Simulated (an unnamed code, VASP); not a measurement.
# Mg (Magnesium): VASP beside the unnamed code, part 2 of 2

Wanted: the spread between two codes on one cell, functional and k mesh. The cell is taken from a series of runs on this material, whose earlier steps may have relaxed, scaled, displaced or heated it; both programs get it as it stands.

VASP 6.6.1 and the unnamed code.

So far: The starting structure; the unnamed code: zone-centre phonons, LDA, pair 1; VASP: zone-centre phonons, LDA, pair 1; Differences.

## 5. VASP: zone-centre phonons, LDA, pair 2

Level of this step: LDA; plane waves and PAW (Mg) (VASP).

Second derivatives magnify differences that forces hide, and they need a tight electronic threshold. The cell compared in this pair holds 44.07 Å³, against 43.87 Å³ for the pair before.

Contents of INCAR:

```
SYSTEM = Mg
PREC = Accurate
ENCUT = 600
EDIFF = 1E-08
NELM = 120
ISMEAR = 1
SIGMA = 0.2
LREAL = .FALSE.
ALGO = Normal
GGA = PW92
NBANDS = 8
LORBIT = 11
LWAVE = .FALSE.
LCHARG = .FALSE.
ISIF = 2
IBRION = 8
LASPH = .TRUE.
GGA_COMPAT = .FALSE.
KPAR = 2
```

Contents of POSCAR:

```
Mg
1.0
    3.1184423488      0.0000000000      0.0000000000
   -1.5592211744      2.7006502943      0.0000000000
    0.0000000000      0.0000000000      5.2328471525
Mg
2
Direct
    0.3333333361      0.6666666695      0.2500000000
    0.6666666695      0.3333333361      0.7500000000
```

Contents of KPOINTS:

```
Automatic mesh
0
Gamma
15 15 8
0 0 0
```

Potentials, in the order of the species: Mg (LDA family, release 64).

On the command line:

```
> mpirun -np 2 vasp_std
```

Numbers of over 12 decimals in the logs are rounded to 6 here.

Log:

```text
[banner, memory and clock lines left out]
running    2 mpi-ranks, on    1 nodes
[...]
[... a notice as in an earlier step ...]

 LDA part: xc-table for (Slater(with rela. corr.)+PW92), standard interpolation
 POSCAR, INCAR and KPOINTS ok, starting setup
[...]
entering main loop
       N       E                     dE             d eps       ncg     rms          rms(c)
DAV:   1    -0.900832536174E+00   -0.90083E+00   -0.13990E+03  2160   0.396E+02
DAV:   2    -0.360198243799E+01   -0.27011E+01   -0.26295E+01  2928   0.233E+01
DAV:   3    -0.361623061305E+01   -0.14248E-01   -0.14215E-01  2896   0.220E+00
DAV:   4    -0.361626332564E+01   -0.32713E-04   -0.32712E-04  3176   0.897E-02
[...]
DAV:   9    -0.359567313200E+01    0.10104E-05   -0.62271E-07  2512   0.404E-03    0.580E-04
DAV:  10    -0.359567312145E+01    0.10553E-07   -0.20808E-09  3040   0.335E-04    0.114E-04
DAV:  11    -0.359567312169E+01   -0.24022E-09   -0.95088E-11  1648   0.781E-05
   1 F= -.35956731E+01 E0= -.35951458E+01  d E =-.158211E-02
[...]
RMM:   8    -0.135000436272E-02    0.24004E-08    0.93050E-10 13826   0.215E-06    0.220E-07
 first order change of Fermi-energy   0.28206E-06
 force on displaced ion       1 direction 1 :  -0.630   0.000   0.000
 Linear response progress:
  Degree of freedom:   2/  2
       N       E                     dE             d eps       ncg     rms          rms(c)
RMM:   1    -0.139018472441E-01   -0.13902E-01   -0.75849E-02  6936   0.310E-01
RMM:   2    -0.438403925983E-02    0.95178E-02   -0.14263E-03  4728   0.401E-02    0.300E-02
RMM:   3    -0.423183696064E-02    0.15220E-03   -0.10286E-04  4772   0.124E-02    0.133E-02
RMM:   4    -0.425069168002E-02   -0.18855E-04   -0.21619E-05  4858   0.627E-03    0.511E-03
RMM:   5    -0.424741725358E-02    0.32744E-05   -0.43824E-06  4938   0.276E-03    0.252E-04
RMM:   6    -0.424745225247E-02   -0.34999E-07   -0.29925E-08  4987   0.282E-04    0.143E-04
RMM:   7    -0.424763098624E-02   -0.17873E-06   -0.73022E-08  5055   0.782E-05    0.763E-06
RMM:   8    -0.424765793794E-02   -0.26952E-07    0.95065E-08  5174   0.102E-05    0.297E-06
RMM:   9    -0.424765225712E-02    0.56808E-08    0.24657E-08  4931   0.230E-06    0.933E-07
 first order change of Fermi-energy  -0.60071E-05
 force on displaced ion       1 direction 3 :   0.000  -0.000  -2.395
 Linear response finished
```

Hardware: 2 MPI ranks of Intel Xeon Platinum 8488C (Sapphire Rapids), shared host.

From OUTCAR (step 5):

```text
  Total       -0.0830875     -0.0830875     -0.6580952      0.0000000      0.0000000      0.0000000
  in kB       -3.0206621     -3.0206621    -23.9251780      0.0000000      0.0000000      0.0000000
  external PRESSURE =      -9.9888340 kB  Pullay stress =       0.0000000 kB

 POSITION                                       TOTAL-FORCE (eV/Angst)
 -----------------------------------------------------------------------------------
      0.00000      1.80043      1.30821        -0.000000      0.000000      0.000000
      1.55922      0.90022      3.92464         0.000000     -0.000000      0.000000
 -----------------------------------------------------------------------------------
    total drift:                                0.000000      0.000000     -0.000000

[... 1 part as in an earlier step ...]

[... 1 further part left out ...]
```

## 6. The unnamed code: zone-centre phonons, LDA, pair 2

The same cell, functional (in two slightly different forms), mesh and smearing now go to the unnamed code, which takes its cutoff from its data sets.

The cell is taken from a series of runs on this material, whose earlier steps may have relaxed, scaled, displaced or heated it; both programs get it as it stands.

Contents of input.yaml:

```yaml
crystal:
  lattice:
    - [3.1184423488, 0.0, 0.0]
    - [-1.5592211744, 2.7006502943, 0.0]
    - [0.0, 0.0, 5.2328471525]
  atoms:
    - { symbol: Mg, position: [0.3333333324, 0.6666666676, 0.25] }
    - { symbol: Mg, position: [0.6666666676, 0.3333333324, 0.75] }
kpoints:
  mp_grid: { grid: [15, 15, 8] }
hamiltonian:
  xc: lda
  pseudopotentials: { kind: paw, paw: { folder: soft_1 }, xc_functional: pbe }
scf:
  occupations: { method: methfessel_paxton, width: 0.2 }
output:
  eigenvalues: true
phonons:
  method: dfpt
```

On the command line:

```
> dft run input.yaml --threads 4 --pin off --max-ram 10240MiB --backend cpu --events-out ev --progress --plain --runs-dir out
```

Log:

```text
[...]
Crystal: 2 atoms, lattice volume = 44.070 Å³
Basis set: ecut = 420 eV, 881 PW (Γ), exchange–correlation on 48×48×72 points (8 copies of the dense FFT grid, shifted against one another)
Bands: 14, of which v1, the nominal top of the filled ones, is band 10 counted from 1 (9 counted from 0)
Symmetry: 24 space group operations
k-points: 320 of 1800 (irreducible under 4 space group operations, time reversal used)
[...]
k-point 1: bands = [... 6 lower, -36.9347, -36.9347, -1.2534, 2.7851, 5.4106, 16.2759, 17.2924, 17.2924]
  k-point 2: bands = [... 6 lower, -36.9352, -36.9352, -0.9951, 1.7108, 6.9288, 14.2960, 17.4783, 17.4783]
  k-point 319: bands = [... 6 lower, -36.9457, -36.9457, 3.3106, 3.3106, 8.3951, 8.3951, 9.9112, 9.9112]
[...]
ASR residual: 3.811e-6 → 0.000e0 eV/Å²; symmetrization residual: 9.113e-13 eV/Å²
  ASR residual per site (eV/Å²): 3.81e-6 3.81e-6
  Γ frequencies (cm⁻¹): 0.00 0.00 0.00 118.28 118.28 230.97
[...]
[key lines of the parts left out:]
SCF converged after 7 iterations
Free energy (F): -3803.195951 eV
Fermi energy:    5.749086 eV
```

Run time: 22 s. Hardware: 4 threads of Intel Xeon at 2.50GHz (Skylake/Cascade Lake), shared host; peak memory 0.72 GiB.

## 7. Differences

What differs besides the data sets and the points named for the pairs above, as far as they apply: the data sets hold 20 valence electrons in the unnamed code (on its PAW soft_1 files) and 4 in VASP. Total energies have different zeros and are not compared.

The two programs side by side:

```tsv
quantity	unnamed code	VASP	difference
optical mode 1 to 2 (cm⁻¹)	118.3	118.7	-0.38 %
optical mode 3 (cm⁻¹)	231.0	231.5	-0.23 %
```

Modes are paired by rising frequency, not by their patterns, so a pair may set unlike modes beside each other; they are those without the splitting of longitudinal modes.

## 8. Summary of results

| Item | Value |
| --- | --- |
| r.m.s. difference of the optical zone-centre modes, each program's sorted by frequency (zone-centre phonons, LDA, pair 1) | 0.51 cm⁻¹ |
| r.m.s. difference of the optical zone-centre modes, each program's sorted by frequency (zone-centre phonons, LDA, pair 2) | 0.48 cm⁻¹ |

In words: The r.m.s. difference of the optical zone-centre modes, each program's sorted by frequency is 0.51 cm⁻¹ (zone-centre phonons, LDA, pair 1). The data sets hold unlike numbers of valence electrons (20 in the unnamed code and 4 in VASP), so part of the differences may come from the potentials. Such differences can come from data sets, numerical settings and the points named under the comparisons, not from the functional's error against experiment.

[Lines on the potential files, build, host, timing and source positions are cut from VASP's logs without a mark.]

[Logs are printed without paths, hosts, clocks, repeated set-up lines and the standing remarks that a program may print on its own settings, such as how far it seeks lower states.]

[Hosts, paths, dates, database ids (printed as entryN), source tags and the programs' standing remarks are cut or masked in the printed files.]

[VASP runs that did not converge can be left out without a line of their own.]
